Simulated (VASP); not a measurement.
# BP: convergence, relaxation of the cell

BP, F-43m (no. 216), 2 atoms in the cell. HSE06; PAW potentials P, B (PBE set). VASP 6.6.1. The cell is changed on purpose: volume scaled by 1.02.

Wanted: cell volume within 0.2 %; lattice lengths within 0.1 %; shortest distances from each atom, periodic images included within 0.005 Å.

What the run is for: cell; Accuracy asked: standard.

The series start from Plane-wave cutoff (eV): 480; k-point mesh: 4 × 4 × 4; Relaxation passes: 2; Ionic threshold (EDIFFG): -0.005; FFT grid for exact exchange (PRECFOCK): Normal. Each series keeps the choices made before it, and each single choice may use up half of a tolerance. Times cover all steps of a run.

## Plane-wave cutoff (eV)

| Plane-wave cutoff (eV) | Cell volume (Å³) | Lattice lengths, largest deviation against the largest value | Shortest distances from each atom, periodic images included, largest deviation (Å) | Time (s) |
|---|---|---|---|---|
| 320 | 23.13 | 0.11 % | 0.0022 | 112 |
| 420 | 23.22 | 0.0075 % | 0.0001 | 199 |
| 480 | 23.21 | 0.0016 % | 0.0000 | 211 |
| 580 (reference) | 23.21 | 0 % | 0.0000 | 281 |

Chosen: 420, the loosest value from which every tighter one stays within half of the tolerance.

## k-point mesh

| k-point mesh | Cell volume (Å³) | Lattice lengths, largest deviation against the largest value | Shortest distances from each atom, periodic images included, largest deviation (Å) | Time (s) |
|---|---|---|---|---|
| 4 × 4 × 4 | 23.22 | 0.18 % | 0.0035 | 199 |
| 6 × 6 × 6 (reference) | 23.09 | 0 % | 0.0000 | 1212 |

Chosen: 6 × 6 × 6; the next looser run is off by more than half of the tolerance, so convergence isn't shown beyond this value.

## Relaxation passes

| Relaxation passes | Cell volume (Å³) | Lattice lengths, largest deviation against the largest value | Shortest distances from each atom, periodic images included, largest deviation (Å) | Time (s) |
|---|---|---|---|---|
| 1 | 23.09 | 0 % | 0.0000 | 1011 |
| 2 (reference) | 23.09 | 0 % | 0.0000 | 1212 |

Chosen: 1.

## Ionic threshold (EDIFFG)

| Ionic threshold (EDIFFG) | Cell volume (Å³) | Lattice lengths, largest deviation against the largest value | Shortest distances from each atom, periodic images included, largest deviation (Å) | Time (s) |
|---|---|---|---|---|
| -0.05 | 23.09 | 0 % | 0.0000 | 995 |
| -0.02 | 23.09 | 0 % | 0.0000 | 1001 |
| -0.01 | 23.09 | 0 % | 0.0000 | 1013 |
| -0.005 | 23.09 | 0 % | 0.0000 | 1011 |
| -0.002 (reference) | 23.09 | 0 % | 0.0000 | 1012 |

Chosen: -0.05.

## All choices together

| Input | Cell volume (Å³) | Lattice lengths, largest deviation against the largest value | Shortest distances from each atom, periodic images included, largest deviation (Å) | Time (s) |
|---|---|---|---|---|
| the program's defaults (naive) | 23.06 | 0.031 % | 0.0006 | 88 |
| chosen settings | 23.09 | 0.0072 % | 0.0001 | 995 |
| reference settings throughout | 23.09 | 0 % | 0.0000 | 1636 |

The chosen settings stay within the tolerance of the reference run, but the reference itself isn't shown to be converged in: k-point mesh.

Values of the reference run: Lattice lengths: 3.196, 3.196, 3.196 Å; Shortest distances from each atom, periodic images included: 1.957, 1.957, 1.957, 1.957, 1.957, 1.957, 1.957, 1.957 Å.

## The input

INCAR.step1:
```
SYSTEM = BP
ISMEAR = 0
SIGMA = 0.03
LWAVE = .TRUE.
LCHARG = .FALSE.
PREC = Accurate
LASPH = .TRUE.
LREAL = .FALSE.
ALGO = Normal
EDIFF = 1E-5
NELM = 120
GGA_COMPAT = .FALSE.
ISIF = 2
ENCUT = 420
EFERMI = MIDGAP
GGA = PE
EDIFFG = -0.05
```

INCAR.step2, as INCAR.step1 but for:
```
- EDIFF = 1E-5
- ISIF = 2
+ LHFCALC = .TRUE.
+ HFSCREEN = 0.2
+ NSW = 80
+ EDIFF = 1E-7
+ IBRION = 2
+ ISIF = 3
+ NELMIN = 4
+ PRECFOCK = Normal
```

INCAR.step3, as INCAR.step2 but for:
```
- LWAVE = .TRUE.
- NSW = 80
- IBRION = 2
- ISIF = 3
- EDIFFG = -0.05
- NELMIN = 4
+ LWAVE = .FALSE.
+ ISIF = 2
```

KPOINTS:
```
Automatic mesh
0
Gamma
  6 6 6
  0 0 0
```

POSCAR.step1:
```
BP
1.0
    0.0000000000      2.2840269280      2.2840269280
    2.2840269280      0.0000000000      2.2840269280
    2.2840269280      2.2840269280      0.0000000000
P B
1 1
Direct
    0.7500000000      0.7500000000      0.7500000000
    0.0000000000      0.0000000000      0.0000000000
```

Commands (each step's output is kept before the next begins):
```
cat potpaw_PBE.64/P/POTCAR potpaw_PBE.64/B/POTCAR > POTCAR
cp INCAR.step1 INCAR
cp POSCAR.step1 POSCAR
mpirun -np 1 vasp_std > vasp.out
cp INCAR.step2 INCAR
mpirun -np 1 vasp_std > vasp.out
cp CONTCAR POSCAR
cp INCAR.step3 INCAR
mpirun -np 1 vasp_std > vasp.out
```

The naive input happens to agree within the tolerance here, in 88 s.

The chosen input took VASP 6.6.1 995 s on 1 core (Intel Xeon Platinum 8259CL @ 2.50GHz (Skylake/Cascade Lake)), a shared host.

## An input that fails: cell relaxed at a low cutoff

It runs to its end, but against the unchanged starting input it is off by 2.9 % in the cell volume, 0.98 % in the lattice lengths, 0.0192 Å in the shortest distances from each atom, periodic images included.

Changes against the starting input:
```
(all steps)
- PREC = Accurate
- NELM = 120
- ENCUT = 480
+ PREC = Low
+ NELM = 78
+ ENCUT = 220
```
